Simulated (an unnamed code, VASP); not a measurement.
**Ge3N4 (P31c) in two plane-wave programs**

Aim: how closely do two programs agree when they are given the same cell, functional and k mesh? Of the first pair: The structure shown is the start of the unnamed-code relaxation below; VASP solves that cell, so the two are compared at the walk's first step.

Main program and level: unnamed code; plane waves, with VASP 6.6.1 beside it; PBEsol.

**1. Starting point**

Symmetry: P31c, No. 159, trigonal system. The conventional cell has a = 8.223 Å, b = 8.223 Å, c = 5.946 Å, α = 90.00°, β = 90.00°, γ = 120.00°. Nearest to Ge lie 4 N at 1.83 to 1.85 Å. Nearest to Ge lie 4 N at 1.84 to 1.85 Å. N has 3 Ge at 1.83 to 1.85 Å nearest. Nearest to N lie 3 Ge at 1.84 to 1.85 Å. N has 3 Ge at 1.84 Å nearest. Nearest to N lie 3 Ge at 1.84 Å. Farther neighbours and most contacts between anions are not listed.

Coordinates:

```xyz
28
Lattice="8.2234 0.0000 0.0000 -4.1117 7.1216 0.0000 0.0000 0.0000 5.9460" Properties=species:S:1:pos:R:3 pbc="T T T"
Ge    0.3366    1.8044    0.1411
Ge    1.6702    4.0664    4.3222
Ge    1.3944    1.1937    3.1140
Ge   -1.4252    3.6420    4.3222
Ge    5.7819    3.0553    1.3492
Ge    6.4924    0.6107    3.1140
Ge    2.3807    6.5110    0.1411
Ge    3.8667    0.5867    1.3492
Ge   -0.2450    6.5349    4.3222
Ge    4.4483    5.3172    3.1140
Ge    2.6865    3.4797    1.3492
Ge   -2.7173    5.9279    0.1411
N     1.4943    7.0990    4.5793
N    -2.7834    4.8662    4.5793
N     2.3306    4.6749    5.9414
N    -1.2284    2.7659    5.9414
N     1.3283    2.2554    1.6063
N     6.4423    2.4467    2.9685
N     5.6060    0.0226    1.6063
N    -4.1117    7.1216    0.1453
N    -1.1022    6.8025    5.9414
N     1.2891    2.2780    4.5793
N     5.4008    4.8436    1.6063
N     2.8833    4.3558    2.9685
N    -4.1117    7.1216    3.1183
N     4.1117    2.3739    0.9840
N     3.0095    0.3191    2.9685
N     0.0000    4.7478    3.9570
```

**2. The unnamed code: relaxation, PBEsol**

The unnamed code runs on its PAW soft_1 files.

The two programs are compared at the cell with which this relaxation starts, whose forces are those of its first step.

Input file input.yaml:

```yaml
crystal:
  lattice:
    - [8.223371, 0.0, 0.0]
    - [-4.1116855, 7.1216482, 0.0]
    - [0.0, 0.0, 5.9459738]
  atoms:
    - { symbol: Ge, position: [0.16762055, 0.25336992, 0.02372279] }
    - { symbol: Ge, position: [0.48860189, 0.57098709, 0.72691243] }
    - { symbol: Ge, position: [0.25336992, 0.16762055, 0.52372279] }
    - { symbol: Ge, position: [0.0823852, 0.51139811, 0.72691243] }
    - { symbol: Ge, position: [0.9176148, 0.42901291, 0.22691243] }
    - { symbol: Ge, position: [0.83237945, 0.08574937, 0.52372279] }
    - { symbol: Ge, position: [0.74663008, 0.91425063, 0.02372279] }
    - { symbol: Ge, position: [0.51139811, 0.0823852, 0.22691243] }
    - { symbol: Ge, position: [0.42901291, 0.9176148, 0.72691243] }
    - { symbol: Ge, position: [0.91425063, 0.74663008, 0.52372279] }
    - { symbol: Ge, position: [0.57098709, 0.48860189, 0.22691243] }
    - { symbol: Ge, position: [0.08574937, 0.83237945, 0.02372279] }
    - { symbol: "N", position: [0.68012396, 0.99682475, 0.77015335] }
    - { symbol: "N", position: [0.00317525, 0.68329921, 0.77015335] }
    - { symbol: "N", position: [0.61162608, 0.656436, 0.99923872] }
    - { symbol: "N", position: [0.04480992, 0.38837392, 0.99923872] }
    - { symbol: "N", position: [0.31987604, 0.31670079, 0.27015335] }
    - { symbol: "N", position: [0.95519008, 0.343564, 0.49923872] }
    - { symbol: "N", position: [0.68329921, 0.00317525, 0.27015335] }
    - { symbol: "N", position: [0.0, 0.0, 0.02443343] }
    - { symbol: "N", position: [0.343564, 0.95519008, 0.99923872] }
    - { symbol: "N", position: [0.31670079, 0.31987604, 0.77015335] }
    - { symbol: "N", position: [0.99682475, 0.68012396, 0.27015335] }
    - { symbol: "N", position: [0.656436, 0.61162608, 0.49923872] }
    - { symbol: "N", position: [0.0, 0.0, 0.52443343] }
    - { symbol: "N", position: [0.66666667, 0.33333333, 0.16549071] }
    - { symbol: "N", position: [0.38837392, 0.04480992, 0.49923872] }
    - { symbol: "N", position: [0.33333333, 0.66666667, 0.66549071] }
basis:
  ecutwfc: 420
  xc_grid: 2
hamiltonian:
  xc: pbesol
  pseudopotentials: { kind: paw, paw: { folder: soft_1 }, xc_functional: pbe }
kpoints:
  mp_grid: { grid: [4, 4, 5] }
scf:
  occupations: { method: fermi_dirac, width: 0.01 }
  max_iter: 150
output:
  forces: true
  stress: true
relax:
  f_tol: 0.01
  max_steps: 60
  cell: {}
checkpoint:
  write: "../pbesol.run"
  compress: false
  write_wavefunctions: false
  write_every: 100000
```

On the command line:

```sh
> dft run input.yaml --threads 4 --pin off --max-ram 6594MiB --backend cpu --events-out ev --progress --plain --runs-dir out
```

Numbers of over 12 decimals in the logs are rounded to 6 here.

Log:

```text
Engine: dft, aarch64-unknown-linux-gnu
Pseudopotentials: kind: paw
Pseudopotential: Ge, paw, valence charge 14, recommended cutoff 420 eV (normal), soft_1/Ge.paw
Pseudopotential: N, paw, valence charge 5, recommended cutoff 420 eV (normal), soft_1/N.paw
Functional definition: PBEsol
  exchange = pbesol_x
  correlation = pbesol_c
Crystal: 28 atoms, lattice volume = 348.220 Å³
Basis set: ecut = 420 eV, 6769 PW (Γ), exchange–correlation on 120×120×80 points (8 copies of the dense FFT grid, shifted against one another)
Bands: 152, of which v1, the nominal top of the filled ones, is band 124 counted from 1 (123 counted from 0)
Symmetry: 6 space group operations
Space group: P31c (ITA 159), of the structure as read, at distance tolerance 7.0e-5 Å
k-points: 14 of 80 (time reversal used)
Non-local potential: Ge, projectors of the file, l = 0: 2, l = 1: 2, l = 2: 3, l = 3: 1
Non-local potential: N, projectors of the file, l = 0: 2, l = 1: 2, l = 2: 1
PAW form: soft (Blöchl's): semilocal exchange-correlation on the pseudo side does not see the compensation charge
PAW frozen core: Ge, regenerated for the run's functional, and the local potential with it (the file was generated under x = pbe(κ = 0.804, μ = 0.219515), c = pbe(β = 0.066725))
PAW frozen core: N, regenerated for the run's functional, and the local potential with it (the file was generated under x = pbe(κ = 0.804, μ = 0.219515), c = pbe(β = 0.066725))
PAW one-centre angular grid: Ge, 590 points (default); XC on 64 Gauss nodes
PAW one-centre angular grid: N, 110 points (default); XC on 64 Gauss nodes
Initial density: superposition of atomic densities (chi_scale 0.1, normalization cell, long waves kept (reshape's long-wave potential 0.02 eV rms))
Initial wavefunctions: pseudopotential atomic-orbital guess
Functional: x = pbesol(κ = 0.804, μ = 0.123457), c = pbesol(β = 0.046)
SCF iter   1: F=—  HF=-57114.300595 eV  |F-HF|=—  |Δ(HF+E_count)|=         —  Δρ=1.15e-1  dr2=4.33e1  ethr=3.10e-3  ⟨swp⟩=6.0  Hψ=7737  notcnv=0  defer=72
preconditioner: auto → Resta (q_TF=auto, 2.578 Å⁻¹)  ε∞=3.1  [insulator: Δε(μ)=3.077 eV  Ē_g=21.635 eV  σ=0.010 eV  W_gap=1.00  n_scr=106 (ndim 8)  ℏωp=31.3 eV  f_vac=0.051  D(μ)=0.00/eV (n_scr^D=0)  ε∞_Penn≈3.1]
SCF iter   2: F=—  HF=-57102.529841 eV  |F-HF|=—  |Δ(HF+E_count)|=    1.18e1  Δρ=4.25e-2  dr2=3.04e0  ethr=3.10e-3  ⟨swp⟩=3.0  Hψ=3548  notcnv=0  defer=291
SCF iter   3: F=—  HF=-57102.077002 eV  |F-HF|=—  |Δ(HF+E_count)|=   4.53e-1  Δρ=1.93e-2  dr2=7.62e-1  ethr=1.23e-3  ⟨swp⟩=2.0  Hψ=2077  notcnv=0  defer=291
SCF iter   4: F=—  HF=-57101.981672 eV  |F-HF|=—  |Δ(HF+E_count)|=   9.53e-2  Δρ=2.33e-3  dr2=2.22e-2  ethr=3.07e-4  ⟨swp⟩=2.8  Hψ=3444  notcnv=0  defer=291
SCF iter   5: F=—  HF=-57101.967502 eV  |F-HF|=—  |Δ(HF+E_count)|=   1.42e-2  Δρ=1.43e-3  dr2=6.01e-3  ethr=8.95e-6  ⟨swp⟩=2.4  Hψ=3691  notcnv=0  defer=291
SCF iter   6: F=—  HF=-57101.973926 eV  |F-HF|=—  |Δ(HF+E_count)|=   6.42e-3  Δρ=2.39e-4  dr2=3.02e-4  ethr=2.42e-6  ⟨swp⟩=2.0  Hψ=2834  notcnv=0  defer=291
SCF iter   7: F=—  HF=-57101.974351 eV  |F-HF|=—  |Δ(HF+E_count)|=   4.25e-4  Δρ=2.10e-4  dr2=1.86e-4  ethr=1.22e-7  ⟨swp⟩=2.5  Hψ=2783  notcnv=0  defer=291
SCF iter   8: F=—  HF=-57101.974390 eV  |F-HF|=—  |Δ(HF+E_count)|=   3.91e-5  Δρ=6.42e-5  dr2=2.16e-5  ethr=7.48e-8  ⟨swp⟩=2.2  Hψ=2738  notcnv=0  defer=291
SCF iter   9: F=—  HF=-57101.974561 eV  |F-HF|=—  |Δ(HF+E_count)|=   1.71e-4  Δρ=1.61e-5  dr2=1.39e-6  ethr=8.72e-9  ⟨swp⟩=2.0  Hψ=3021  notcnv=0  defer=291
SCF iter  10: F=—  HF=-57101.974565 eV  |F-HF|=—  |Δ(HF+E_count)|=   3.66e-6  Δρ=1.47e-5  dr2=8.03e-7  ethr=5.59e-10  ⟨swp⟩=3.0  Hψ=3762  notcnv=0  defer=291
SCF iter  11: F=-57101.974565 eV  HF=-57101.974565 eV  |F-HF|=2.30e-8  |Δ(HF+E_count)|=   6.14e-8  Δρ=2.43e-6  dr2=1.70e-8  ethr=4.03e-11  ⟨swp⟩=3.1  Hψ=7358  notcnv=0
SCF 1 converged in 11 iterations: F = -57101.974565 eV  dr2 = 1.70e-8
  greatest PAW one-centre occupation: 0.999 electrons in one spin orbital (limit 2), on the Ge atom at site 0 (counted from 0), in its partial waves of l = 2
relax step   1: F+E_penalty+E_count = -57101.97456464 eV  Δ(F+E_penalty+E_count) = +0.000e0 eV  max|allowed force component| = 7.575e-2 eV/Å  Δτ_max = 0.0000 Å  P = +0.579 GPa  Ω = 348.220 Å³  (11 SCF iters, dr2 threshold 1.00e-7 eV, accepted)
[...]
relax step   3: F+E_penalty+E_count = -57101.97657865 eV  Δ(F+E_penalty+E_count) = +1.138e-4 eV  max|allowed force component| = 5.251e-3 eV/Å  Δτ_max = 0.0034 Å  P = -0.012 GPa  Ω = 349.184 Å³  energy of the carried Pulay correction = -2.129e-3 eV  (6 SCF iters, dr2 threshold 1.60e-7 eV, accepted)
[...]
relax step   4: F+E_penalty+E_count = -57101.97844085 eV  Δ(F+E_penalty+E_count) = -1.862e-3 eV  max|allowed force component| = 5.226e-3 eV/Å  Δτ_max = 0.0000 Å  P = -0.004 GPa  Ω = 349.184 Å³  stress off target by 5.81e-3 GPa  SCF on the basis re-selected at this cell (its energy is not comparable with the rows above)  (6 SCF iters)
basis re-selected at this cell: Δ(F+E_penalty+E_count) = -1.862e-3 eV, ΔP = +0.007 GPa vs the last step (what re-selecting the basis moved, of the pressure what is left beyond the Pulay correction that the steps carried, after the strain that the cell walked since its last selection, with what the two solves' SCF thresholds leave and, on support functions, any second-order correction that the steps lacked; it is no m [...]
SCF converged after 6 iterations
Free energy (F): -57101.978441 eV
Harris-Foulkes:  -57101.978441 eV  (|F-HF|=1.38e-10)
Internal energy: -57101.978441 eV  (E = F + TS)
E sigma→0 (E₀):  -57101.978441 eV
Fermi energy:    9.595280 eV
--- Per-component energies (eV) ---
  E_band       = -1684.873380
  E_kinetic    = 3181.847290
  E_local      = -30777.517385  (includes V_loc(G=0)·N_el)
  E_nonlocal   = 3268.020438
  E_hartree    = 14284.472385
  E_xc         = -1780.371468
  E_vxc        = -1965.133004  (∫ρ·V_xc dr)
  E_paw        = -25721.946055  (= ΣΔE_a)
  E_vpaw       = -3961.049581  (= ΣTr[D̂ρ^β])
  E_aug_tail   = 0.013691  (compensation charges beyond the density's cutoff)
  E_ewald      = -19567.962172
  E_core_change = 11.464834  (= ΣΔE_core)
  E_smearing   = -0.000000  (= −TS)
  E_closure    = -0.000000  (closes the sum)
  Σ components = -57101.978441   (vs F -57101.978441, Δ=0.00e0)
--- Forces (eV/Å), atoms counted from 1 ---
  atom   1  Ge     0.00522553     0.00095445    -0.00085454
  atom   2  Ge    -0.00033934     0.00199230     0.00302472
  atom   3  Ge    -0.00178619     0.00500267    -0.00085454
  atom   4  Ge     0.00189505    -0.00070227     0.00302472
  atom   5  Ge    -0.00033934    -0.00199230     0.00302472
  atom   6  Ge    -0.00343935    -0.00404822    -0.00085454
  atom   7  Ge    -0.00343935     0.00404822    -0.00085454
  atom   8  Ge    -0.00155571     0.00129003     0.00302472
  atom   9  Ge    -0.00155571    -0.00129003     0.00302472
  atom  10  Ge     0.00522553    -0.00095445    -0.00085454
  atom  11  Ge     0.00189505     0.00070227     0.00302472
  atom  12  Ge    -0.00178619    -0.00500267    -0.00085454
  atom  13  N      0.00185548    -0.00103958    -0.00041387
  atom  14  N     -0.00002744     0.00212668    -0.00041387
  atom  15  N     -0.00003540    -0.00293989    -0.00312025
  atom  16  N     -0.00252832     0.00150061    -0.00312025
  atom  17  N     -0.00002744    -0.00212668    -0.00041387
  atom  18  N     -0.00003540     0.00293989    -0.00312025
  atom  19  N      0.00185548     0.00103958    -0.00041387
  atom  20  N     -0.00000000    -0.00000000     0.00394567
  atom  21  N      0.00256372     0.00143929    -0.00312025
  atom  22  N     -0.00182804    -0.00108710    -0.00041387
  atom  23  N     -0.00182804     0.00108710    -0.00041387
  atom  24  N     -0.00252832    -0.00150061    -0.00312025
  atom  25  N      0.00000000     0.00000000     0.00394567
  atom  26  N     -0.00000000     0.00000000     0.00014491
  atom  27  N      0.00256372    -0.00143929    -0.00312025
  atom  28  N     -0.00000000    -0.00000000     0.00014491
  max |Σ_I F_I| component: 2.46e-6 eV/Å
--- Stress (GPa, compression-positive) ---
       -0.005807       0.000000       0.000000
        0.000000      -0.005807       0.000000
        0.000000       0.000000      -0.001787
  P = ⅓ Tr σ = -0.0045 GPa (-0.045 kbar)
--- Relaxed structure (3 steps of the walk, 3 accepted, 1 SCFs on fresh bases) ---
  F+E_penalty+E_count = -57101.97844085 eV   max|allowed force component| = 5.226e-3 eV/Å   (the final SCF, on the basis selected at the relaxed cell)
  cell:  # Å, volume = 349.1839 Å³
    - [8.230995, 0, 0]
    - [-4.115498, 7.128251, 0]
    - [0, 0, 5.951396]
  atoms:
    - { symbol: Ge, position: [0.167874, 0.253354, 0.023881] }
    - { symbol: Ge, position: [0.489232, 0.572008, 0.727025] }
    - { symbol: Ge, position: [0.253354, 0.167874, 0.523881] }
    - { symbol: Ge, position: [0.082776, 0.510768, 0.727025] }
    - { symbol: Ge, position: [0.917224, 0.427992, 0.227025] }
    - { symbol: Ge, position: [0.832126, 0.085480, 0.523881] }
    - { symbol: Ge, position: [0.746646, 0.914520, 0.023881] }
    - { symbol: Ge, position: [0.510768, 0.082776, 0.227025] }
    - { symbol: Ge, position: [0.427992, 0.917224, 0.727025] }
    - { symbol: Ge, position: [0.914520, 0.746646, 0.523881] }
    - { symbol: Ge, position: [0.572008, 0.489232, 0.227025] }
    - { symbol: Ge, position: [0.085480, 0.832126, 0.023881] }
    - { symbol: N, position: [0.679361, 0.996268, 0.770173] }
    - { symbol: N, position: [0.00373217, 0.683093, 0.770173] }
    - { symbol: N, position: [0.612584, 0.656805, 0.999117] }
    - { symbol: N, position: [0.044221, 0.387416, 0.999117] }
    - { symbol: N, position: [0.320639, 0.316907, 0.270173] }
    - { symbol: N, position: [0.955779, 0.343195, 0.499117] }
    - { symbol: N, position: [0.683093, 0.00373217, 0.270173] }
    - { symbol: N, position: [0, 0, 0.024958] }
    - { symbol: N, position: [0.343195, 0.955779, 0.999117] }
    - { symbol: N, position: [0.316907, 0.320639, 0.770173] }
    - { symbol: N, position: [0.996268, 0.679361, 0.270173] }
    - { symbol: N, position: [0.656805, 0.612584, 0.499117] }
    - { symbol: N, position: [0, 0, 0.524958] }
    - { symbol: N, position: [0.666667, 0.333333, 0.164461] }
    - { symbol: N, position: [0.387416, 0.044221, 0.499117] }
    - { symbol: N, position: [0.333333, 0.666667, 0.664461] }
```

Run time: 70 s. Hardware: 4 threads of Arm Neoverse V2, shared host; peak memory 1.5 GiB.

In the SCF lines HF is the Harris–Foulkes energy and dr2 the Hartree energy of the density residual, in eV; the loop may stop once dr2 is under the threshold and the program's other checks hold. Hψ counts applications of the Hamiltonian.

(Part 1 of 3 ends here.)

[Lines on the potential files, build, host, timing and source positions are cut from VASP's logs without a mark.]

[Logs are printed without paths, hosts, clocks, repeated set-up lines and the standing remarks that a program may print on its own settings, such as how far it seeks lower states.]

[Hosts, paths, dates, database ids (printed as entryN), source tags and the programs' standing remarks are cut or masked in the printed files.]

[VASP runs that did not converge can be left out without a line of their own.]
